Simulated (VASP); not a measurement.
## What goes wrong when SnAs is relaxed with a bad input

Some relaxations of SnAs get a fault in the input on purpose. Which of them show, and how? The starting structure is a measured crystal structure from the Crystallography Open Database.

Program: VASP 6.6.1. Level of theory: Kohn-Sham DFT with plane waves and PAW; PBEsol. Results are calculated unless marked as measured.

The database entry behind the starting cell differs from later determinations by our own check (an axis about 0.7 % short against later determinations), so it need not match the best structure at ambient conditions.

## 1. The starting structure

It takes space group Fm-3m (No. 225, cubic). Conventional cell: a = 5.681 Å, b = 5.681 Å, c = 5.681 Å, α = 90.00°, β = 90.00°, γ = 90.00°. Nearest to Sn lie 6 As at 2.84 Å. Nearest to As lie 6 Sn at 2.84 Å. Farther neighbours are not listed.

As a file:

```xyz
2
Lattice="0.0000 2.8405 2.8405 2.8405 0.0000 2.8405 2.8405 2.8405 0.0000" Properties=species:S:1:pos:R:3 pbc="T T T"
Sn    0.0000    0.0000    0.0000
As    2.8405    2.8405    2.8405
```

## 2. Reference relaxation

INCAR reads:

```
SYSTEM = SnAs
PREC = Accurate
ENCUT = 450
EDIFF = 1E-06
NELM = 100
ISMEAR = 0
SIGMA = 0.03
LREAL = .FALSE.
ALGO = Normal
GGA = PS
LORBIT = 11
LWAVE = .FALSE.
LCHARG = .FALSE.
KPAR = 2
IBRION = 2
NSW = 50
ISIF = 3
EDIFFG = -0.01
```

POSCAR reads:

```
SnAs
1.0
    0.0000000000      2.8405000000      2.8405000000
    2.8405000000      0.0000000000      2.8405000000
    2.8405000000      2.8405000000      0.0000000000
Sn As
1 1
Direct
    0.0000000000      0.0000000000      0.0000000000
    0.5000000000      0.5000000000      0.5000000000
```

KPOINTS reads:

```
Automatic mesh
0
Gamma
6 6 6
0 0 0
```

Potentials, in the order of the species: Sn_d and As (PBE family, release 64).

Started as:

```bash
$ mpirun -np 2 vasp_std
```

Log:

```text
[banner, memory and clock lines left out]
running    2 mpi-ranks, on    1 nodes
 distrk:  each k-point on    1 cores,    2 groups
 distr:  one band on    1 cores,    1 groups

 POSCAR found type information on POSCAR SnAs
 POSCAR found :  2 types and       2 ions
|                                                                             |
|               ----> ADVICE to this user running VASP <----                  |
|                                                                             |
|     You enforced a specific xc type in the INCAR file but a different       |
|     [... a line on the potential file left out ...]
|     I HOPE YOU KNOW WHAT YOU ARE DOING!                                     |
|                                                                             |

 LDA part: xc-table for (Slater+PW92), standard interpolation
 POSCAR, INCAR and KPOINTS ok, starting setup
 FFT: planning ... GRIDC
 FFT: planning ... GRID_SOFT
 FFT: planning ... GRID
 WAVECAR not read
 entering main loop
       N       E                     dE             d eps       ncg     rms          rms(c)
DAV:   1     0.113203960021E+03    0.11320E+03   -0.86857E+03   421   0.162E+03
DAV:   2    -0.863623077141E+00   -0.11407E+03   -0.11121E+03   436   0.375E+02
DAV:   3    -0.941003949449E+01   -0.85464E+01   -0.83636E+01   531   0.959E+01
DAV:   4    -0.959931213219E+01   -0.18927E+00   -0.18922E+00   471   0.160E+01
DAV:   5    -0.960544343785E+01   -0.61313E-02   -0.61312E-02   598   0.273E+00    0.278E+00
DAV:   6    -0.950750772438E+01    0.97936E-01   -0.19854E-01   580   0.550E+00    0.163E+00
DAV:   7    -0.949738252181E+01    0.10125E-01   -0.53487E-02   550   0.219E+00    0.502E-01
DAV:   8    -0.949632455047E+01    0.10580E-02   -0.47295E-03   519   0.885E-01    0.623E-02
DAV:   9    -0.949631253029E+01    0.12020E-04   -0.38046E-04   517   0.268E-01    0.558E-02
DAV:  10    -0.949631318571E+01   -0.65542E-06   -0.28529E-05   501   0.449E-02    0.274E-02
DAV:  11    -0.949631046800E+01    0.27177E-05   -0.12731E-05   551   0.438E-02    0.264E-03
DAV:  12    -0.949631034918E+01    0.11881E-06   -0.97030E-07   269   0.105E-02
   1 F= -.94963103E+01 E0= -.94959490E+01  d E =-.949631E+01
 curvature:   0.00 expect dE= 0.000E+00 dE for cont linesearch  0.000E+00
 trial: gam= 0.00000 g(F)=  0.432E-60 g(S)=  0.741E-02 ort = 0.000E+00 (trialstep = 0.100E+01)
 search vector abs. value=  0.741E-02
 bond charge predicted
       N       E                     dE             d eps       ncg     rms          rms(c)
DAV:   1    -0.957985077067E+01   -0.83540E-01   -0.19131E+00   506   0.271E+01    0.156E+00
DAV:   2    -0.951517038884E+01    0.64680E-01   -0.10931E-01   496   0.672E+00    0.708E-01
DAV:   3    -0.949863332792E+01    0.16537E-01   -0.50662E-02   525   0.416E+00    0.970E-02
DAV:   4    -0.949820882339E+01    0.42450E-03   -0.17876E-03   466   0.565E-01    0.470E-02
DAV:   5    -0.949803141009E+01    0.17741E-03   -0.13742E-04   621   0.129E-01    0.158E-02
DAV:   6    -0.949802214775E+01    0.92623E-05   -0.38673E-05   531   0.124E-01    0.503E-03
DAV:   7    -0.949802136916E+01    0.77859E-06   -0.17509E-06   291   0.184E-02
   2 F= -.94980214E+01 E0= -.94976600E+01  d E =-.171102E-02
 trial-energy change:   -0.001711  1 .order   -0.001802   -0.007411    0.003806
 step:   0.6496(harm=  0.6607)  dis= 0.00000  next Energy=    -9.498692 (dE=-0.238E-02)
 bond charge predicted
       N       E                     dE             d eps       ncg     rms          rms(c)
DAV:   1    -0.950883736521E+01   -0.10815E-01   -0.22811E-01   506   0.897E+00    0.551E-01
DAV:   2    -0.950077669395E+01    0.80607E-02   -0.13972E-02   496   0.243E+00    0.247E-01
DAV:   3    -0.949878982457E+01    0.19869E-02   -0.58738E-03   517   0.144E+00    0.354E-02
DAV:   4    -0.949874403051E+01    0.45794E-04   -0.20472E-04   441   0.181E-01    0.173E-02
DAV:   5    -0.949872721732E+01    0.16813E-04   -0.16098E-05   604   0.426E-02    0.410E-03
DAV:   6    -0.949872710197E+01    0.11536E-06   -0.18858E-06   288   0.272E-02
   3 F= -.94987271E+01 E0= -.94983657E+01  d E =-.241675E-02
 curvature:  -0.33 expect dE=-0.507E-06 dE for cont linesearch -0.507E-06
 trial: gam= 0.00000 g(F)=  0.678E-60 g(S)=  0.154E-05 ort =-0.107E-03 (trialstep = 0.930E+00)
 search vector abs. value=  0.154E-05
 reached required accuracy - stopping structural energy minimisation
```

Run time: 7.4 s. Hardware: 2 MPI ranks of Intel Xeon 6975P-C (Granite Rapids), shared host; peak memory 0.3 GiB.

The logs omit lines about the potential files and the build; timing stands in the text.

OUTCAR, selected parts (step 2):

```text
ion  position               nearest neighbor table
   1  0.000  0.000  0.000-   2 2.84   2 2.84   2 2.84   2 2.84   2 2.84   2 2.84
   2  0.500  0.500  0.500-   1 2.84   1 2.84   1 2.84   1 2.84   1 2.84   1 2.84

  LATTYP: Found a face centered cubic cell.
 ALAT       =     5.6810000000

 Subroutine GETGRP returns: Found 48 space group operations
 (whereof 48 operations were pure point group operations)

The static configuration has the point symmetry O_h .

 Found     16 irreducible k-points:

   k-points           NKPTS =     16   k-points in BZ     NKDIM =     16   number of bands    NBANDS=     13

   dimension x,y,z NGX =    28 NGY =   28 NGZ =   28
   dimension x,y,z NGXF=    56 NGYF=   56 NGZF=   56

   ENCUT  =  450.0 eV  33.07 Ry    5.75 a.u.   6.95  6.95  6.95*2*pi/ulx,y,z

   NELECT =      19.0000    total number of electrons

 k-points in reciprocal lattice and weights: Automatic mesh
   0.00000000  0.00000000  0.00000000       0.005
   0.16666667  0.00000000  0.00000000       0.037
   0.33333333  0.00000000  0.00000000       0.037
   0.50000000  0.00000000  0.00000000       0.019
   0.16666667  0.16666667  0.00000000       0.028
   0.33333333  0.16666667  0.00000000       0.111
   0.50000000  0.16666667  0.00000000       0.111
  -0.33333333  0.16666667  0.00000000       0.111
  -0.16666667  0.16666667  0.00000000       0.056
[...]
-0.33333333  0.33333333  0.16666667       0.111
  -0.33333333  0.50000000  0.16666667       0.056

 average (electrostatic) potential at core
       1 -99.8614       2 -47.4267

 E-fermi :   6.7657

 k-point     1 :       0.0000    0.0000    0.0000
  band No.  band energies     occupation
    ...
      6      -6.2482      2.00000
      7       4.3726      2.00000
      8       5.9025      2.00000
      9       5.9025      2.00000
     10       5.9025      2.00000
     11      12.5013      0.00000
     12      12.5013      0.00000
     13      12.5013      0.00000

 k-point     2 :       0.1667    0.0000    0.0000
  band No.  band energies     occupation
    ...
      5     -14.4353      2.00000
      6      -5.9149      2.00000
      7       2.3830      2.00000
      8       5.9453      2.00000
      9       5.9453      2.00000
     10       7.2118      0.00000
     11      10.9632      0.00000
     12      10.9632      0.00000
     13      11.1208      0.00000

 k-point     3 :       0.3333    0.0000    0.0000
  band No.  band energies     occupation
    ...
      5     -14.4233      2.00000
      6      -4.9843      2.00000
      7      -0.1225      2.00000
      8       6.1519      2.00000
      9       6.1519      2.00000
     10       7.8066      0.00000
     11       9.1661      0.00000
     12       9.1661      0.00000
     13       9.8730      0.00000

  Total       -0.0046084     -0.0046084     -0.0046084     -0.0000000      0.0000000     -0.0000000
  in kB       -0.1586835     -0.1586835     -0.1586835     -0.0000000      0.0000000     -0.0000000
  external PRESSURE =      -0.1586835 kB  Pullay stress =       0.0000000 kB

  energy-cutoff  :      450.00
  volume of cell :       46.53
      direct lattice vectors                 reciprocal lattice vectors
     0.000000000  2.854742483  2.854742483    -0.175147147  0.175147147  0.175147147
     2.854742483  0.000000000  2.854742483     0.175147147 -0.175147147  0.175147147
     2.854742483  2.854742483 -0.000000000     0.175147147  0.175147147 -0.175147147

 POSITION                                       TOTAL-FORCE (eV/Angst)
 -----------------------------------------------------------------------------------
      0.00000      0.00000      0.00000        -0.000000     -0.000000     -0.000000
      2.85474      2.85474      2.85474         0.000000      0.000000      0.000000
 -----------------------------------------------------------------------------------
    total drift:                               -0.000000     -0.000000      0.000000

  FREE ENERGIE OF THE ION-ELECTRON SYSTEM (eV)
  ---------------------------------------------------
  free  energy   TOTEN  =        -9.4987271020 eV

  energy  without entropy=       -9.4980043784  energy(sigma->0) =       -9.49836574

 reached required accuracy - stopping structural energy minimisation

 total charge
# of ion       s       p       d       tot
------------------------------------------
    1        1.224   0.950  10.019  12.193
    2        1.260   1.447   0.035   2.742
--------------------------------------------------
tot          2.484   2.397  10.054  14.935

[... 3 further parts left out ...]
```

CONTCAR:

```
SnAs
   1.00000000000000
     0.0000000000000000    2.8547424832587596    2.8547424832587596
     2.8547424832587596    0.0000000000000000    2.8547424832587596
     2.8547424832587596    2.8547424832587596   -0.0000000000000000
  Sn              As
     1     1
Direct
     0.0000000000000000    0.0000000000000000    0.0000000000000000
     0.5000000000000000    0.5000000000000000    0.5000000000000000
```

This run has no spin polarisation. Its electron count is odd, so without a moment it is a metal by construction. The run shows no gap at this level; if that holds and bands cross the Fermi level widely, this k-mesh is coarse for it. The PAW data sets were made with PBE, which is usual practice but a small mismatch for other functionals. The run keeps the 48 symmetry operations of its start, so it cannot find a distortion of lower symmetry.

The reference relaxation ends at 23.265 Å³ an atom.

## 3. Relaxation with the cell held fixed (ISIF = 2)

A slip made on purpose: the cell held fixed (ISIF = 2). Against step 2 the input has ISIF = 2 (also changed: NELM).

INCAR, as its differences from that of step 2:

```diff
@@ -4,3 +4,3 @@
 EDIFF = 1E-06
-NELM = 100
+NELM = 60
 ISMEAR = 0
@@ -16,3 +16,3 @@
 NSW = 50
-ISIF = 3
+ISIF = 2
 EDIFFG = -0.01
```

POSCAR is that of step 2.

KPOINTS is that of step 2.

Started as:

```bash
$ mpirun -np 2 vasp_std
```

Log:

```text
[banner, memory and clock lines left out]
running    2 mpi-ranks, on    1 nodes
[...]
[... a notice as in an earlier step ...]

 LDA part: xc-table for (Slater+PW92), standard interpolation
 POSCAR, INCAR and KPOINTS ok, starting setup
[...]
entering main loop
       N       E                     dE             d eps       ncg     rms          rms(c)
[... 12 cycles as in an earlier step ...]
   1 F= -.94963103E+01 E0= -.94959490E+01  d E =-.949631E+01
[...]
reached required accuracy - stopping structural energy minimisation
```

Elapsed: 4.2 s, on 2 MPI ranks; peak memory 0.29 GiB; 6.7 s of CPU time.

From OUTCAR (step 3):

```text
  Total        0.3200130      0.3200130      0.3200130      0.0000000      0.0000000     -0.0000000
  in kB       11.1857178     11.1857178     11.1857178      0.0000000      0.0000000     -0.0000000
  external PRESSURE =      11.1857178 kB  Pullay stress =       0.0000000 kB

 POSITION                                       TOTAL-FORCE (eV/Angst)
 -----------------------------------------------------------------------------------
      0.00000      0.00000      0.00000         0.000000     -0.000000     -0.000000
      2.84050      2.84050      2.84050        -0.000000      0.000000      0.000000
 -----------------------------------------------------------------------------------
    total drift:                               -0.000000      0.000000      0.000000

  FREE ENERGIE OF THE ION-ELECTRON SYSTEM (eV)
  ---------------------------------------------------
  free  energy   TOTEN  =        -9.4963103492 eV

  energy  without entropy=       -9.4955876257  energy(sigma->0) =       -9.49594899

[... 2 parts as in an earlier step ...]

[... 2 further parts left out ...]
[key lines of the parts left out:]
E-fermi :   6.9585
```

With the cell held fixed (ISIF = 2) the cell ends at 22.918 Å³ an atom, -1.49 % from the reference.

## 4. Relaxation with a cutoff far too low

A slip made on purpose: a cutoff far too low. Against step 2 the input has PREC = Normal and ENCUT = 130 (also changed: NELM).

INCAR, as its differences from that of step 3:

```diff
@@ -1,4 +1,4 @@
 SYSTEM = SnAs
-PREC = Accurate
-ENCUT = 450
+PREC = Normal
+ENCUT = 130
 EDIFF = 1E-06
@@ -16,3 +16,3 @@
 NSW = 50
-ISIF = 2
+ISIF = 3
 EDIFFG = -0.01
```

POSCAR is that of step 3.

KPOINTS is that of step 3.

Started as:

```bash
$ mpirun -np 2 vasp_std
```

Log:

```text
[... set-up lines as in an earlier step ...]
 entering main loop
       N       E                     dE             d eps       ncg     rms          rms(c)
DAV:   1     0.473381336706E+02    0.47338E+02   -0.52390E+03   501   0.491E+02
DAV:   2     0.254684415271E+01   -0.44791E+02   -0.44462E+02   501   0.151E+02
DAV:   3     0.189289305640E+01   -0.65395E+00   -0.65349E+00   461   0.193E+01
DAV:   4     0.189145239899E+01   -0.14407E-02   -0.14405E-02   481   0.917E-01
[...]
DAV:  20     0.383317360580E+01   -0.39843E-05   -0.19368E-06   323   0.887E-03    0.732E-03
DAV:  21     0.383317219180E+01   -0.14140E-05   -0.24781E-07   208   0.415E-03    0.416E-03
DAV:  22     0.383317184324E+01   -0.34857E-06   -0.17766E-08   208   0.117E-03
   1 F= 0.38331718E+01 E0= 0.38342761E+01  d E =0.383317E+01
[...]
-----------------------------------------------------------------------------
|                                                                             |
|     EEEEEEE  RRRRRR   RRRRRR   OOOOOOO  RRRRRR      ###     ###     ###     |
[...]
|     E        R   R    R   R    O     O  R   R                               |
|     E        R    R   R    R   O     O  R    R      ###     ###     ###     |
|     EEEEEEE  R     R  R     R  OOOOOOO  R     R     ###     ###     ###     |
|                                                                             |
|     Orbital orthonormalization failed in the inversion of matrix            |
|     LAPACK: Routine ZPOTRF failed! kpoint: 1 spin: 1                        |
|                                                                             |
|     Possible solutions for this issue are:                                  |
|     - Please check whether the atoms are too close to each other.           |
|     - Decreasing POTIM might help during relaxations or MDs.                |
|     - Deleting CHGCAR or WAVECAR if incompatible with the structure.        |
|     - Try calculating without symmetrizing (ISYM = 0 or ISYM = -1).         |
|     - As last resort: using a different PAW for some of the atoms.          |
|                                                                             |
|       ---->  I REFUSE TO CONTINUE WITH THIS SICK JOB ... BYE!!! <----       |
|                                                                             |
 -----------------------------------------------------------------------------

1
1
```

Elapsed: 3.4 s, on 2 MPI ranks.

VASP stopped with this message: “Orbital orthonormalization failed in the inversion of matrix LAPACK: Routine ZPOTRF failed! kpoint: 1 spin: 1”.

## 5. Relaxation with a smearing far too wide

A slip made on purpose: a smearing far too wide. Against step 2 the input has SIGMA = 2 (also changed: NELM).

INCAR, as its differences from that of step 4:

```diff
@@ -1,4 +1,4 @@
 SYSTEM = SnAs
-PREC = Normal
-ENCUT = 130
+PREC = Accurate
+ENCUT = 450
 EDIFF = 1E-06
@@ -6,3 +6,3 @@
 ISMEAR = 0
-SIGMA = 0.03
+SIGMA = 2
 LREAL = .FALSE.
```

POSCAR is that of step 4.

KPOINTS is that of step 4.

Started as:

```bash
$ mpirun -np 2 vasp_std
```

Log:

```text
[... set-up lines as in an earlier step ...]
 entering main loop
       N       E                     dE             d eps       ncg     rms          rms(c)
DAV:   1     0.112609574050E+03    0.11261E+03   -0.86857E+03   421   0.162E+03
DAV:   2    -0.139768314340E+01   -0.11401E+03   -0.11099E+03   436   0.376E+02
DAV:   3    -0.102390716817E+02   -0.88414E+01   -0.86330E+01   531   0.961E+01
DAV:   4    -0.104323710593E+02   -0.19330E+00   -0.19298E+00   471   0.161E+01
[...]
DAV:  10    -0.103558381820E+02    0.36869E-06   -0.18440E-05   481   0.355E-02    0.228E-02
DAV:  11    -0.103558359716E+02    0.22104E-05   -0.88918E-06   539   0.384E-02    0.266E-03
DAV:  12    -0.103558359525E+02    0.19134E-07   -0.62685E-07   268   0.661E-03
 -----------------------------------------------------------------------------
|                                                                             |
|           W    W    AA    RRRRR   N    N  II  N    N   GGGG   !!!           |
|           W    W   A  A   R    R  NN   N  II  NN   N  G    G  !!!           |
[...]
|           W WW W  AAAAAA  RRRRR   N  N N  II  N  N N  G  GGG   !            |
|           WW  WW  A    A  R   R   N   NN  II  N   NN  G    G                |
|           W    W  A    A  R    R  N    N  II  N    N   GGGG   !!!           |
|                                                                             |
|     Your highest band is occupied at some k-points! Unless you are          |
|     performing a calculation for an insulator or semiconductor, without     |
|     unoccupied bands, you have included TOO FEW BANDS!! Please increase     |
|     the parameter NBANDS in file INCAR to ensure that the highest band      |
|     is unoccupied at all k-points. It is always recommended to include      |
|     a few unoccupied bands to accelerate the convergence of                 |
|     molecular-dynamics runs (even for insulators or semiconductors),        |
|     since the presence of unoccupied bands improves wavefunction            |
|     prediction and helps to suppress 'band-crossings'.                      |
|                                                                             |
 -----------------------------------------------------------------------------

   3 F= -.10411725E+02 E0= -.94607832E+01  d E =-.558892E-01
[...]
reached required accuracy - stopping structural energy minimisation
```

Elapsed: 9.2 s, on 2 MPI ranks; peak memory 0.3 GiB.

[end of part 1 of 2]

[Lines on the potential files, build, host, timing and source positions are cut from VASP's logs without a mark.]

[Logs are printed without paths, hosts, clocks, repeated set-up lines and the standing remarks that a program may print on its own settings, such as how far it seeks lower states.]

[Hosts, paths, dates, database ids (printed as entryN), source tags and the programs' standing remarks are cut or masked in the printed files.]
